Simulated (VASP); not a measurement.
Input of a VASP 6.6.1 run:

Contents of INCAR:

```
PREC = Accurate
ENCUT = 520
EDIFF = 1E-6
ISMEAR = 0
SIGMA = 0.01
LREAL = F
LASPH = T
NELM = 100
ALGO = Normal
ISIF = 2
LWAVE = F
LCHARG = T
GGA = PS
LELF = T
LVHAR = T
NBANDS = 17
```

File KPOINTS:

```
Automatic mesh
0
Gamma
  10 10 10
```

File POSCAR:

```
RbAu
1.0
    4.0240488931      0.0000000000      0.0000000000
    0.0000000000      4.0240488931      0.0000000000
    0.0000000000      0.0000000000      4.0240488931
Rb Au
1 1
Direct
    0.5000000000      0.5000000000      0.5000000000
    0.0000000000      0.0000000000      0.0000000000
```

Potentials or basis: VASP PAW PBE potentials, release 64 (Rb_sv, Au).

Command:

```console
$ cat potpaw_PBE.64/Rb_sv/POTCAR potpaw_PBE.64/Au/POTCAR > POTCAR
$ mpirun -np 1 vasp_std > vasp.out
```

Question: What does it give for the pressure?

Answer: 0.0 GPa.

Question: Predict the band gap on the k mesh.

Answer: None (metal or under the smearing width).

Caveat: the PAW data sets were made with another functional, which shifts forces and pressure a little. The run has no spin-orbit coupling, so splittings on Au are missing.

Time and hardware: the PBEsol single point behind this (2 atoms in its input) needed 18 s of wall time on one MPI rank of Intel Xeon 6975P-C (Granite Rapids). The host was shared, so the time is rough.
